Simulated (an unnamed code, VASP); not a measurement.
NaHg2: VASP beside the unnamed code

```
Na Hg
1.0
     5.11696   -0.02009    0.00042
    -2.57587    4.38721    0.05828
     0.00027    0.04338    3.25137
Na Hg
1 2
Direct
  0.00337 0.99505 0.07015
  0.33722 0.65384 0.44692
  0.62519 0.30194 0.48453
```

Alike in both runs: task single point; functional LDA; k mesh 5 × 5 × 6; occupations fermi-dirac, width 0.1 eV; no spin polarisation.

|  | VASP | unnamed code |
| --- | --- | --- |
| version | VASP 6.6.1 | unnamed code |
| potentials or method | VASP PAW LDA potentials, release 64 (Na_pv, Hg) | plane waves, PAW |
| plane-wave cutoff (eV) | 520 | 540 |
| valence electrons in the cell | 31 | 49 |

VASP gave:

| Item | Value |
| --- | --- |
| pressure (GPa) | -2.3 |
| largest component of the traceless stress (GPa) | 1.08 |
| rms of the force components (eV/Å) | 0.255 |

Task: Which values does the unnamed code return?

Result: Pressure (GPa): -2.6; largest component of the traceless stress (GPa): 0.97; rms of the force components (eV/Å): 0.241.

Atom by atom the forces differ by 0.015 eV/Å (rms over components). The two sets of potentials don't hold the same shells in valence. The unnamed code warned: «stress_scf_threshold_loose».

The runs have no spin-orbit coupling, so splittings on Hg are missing.
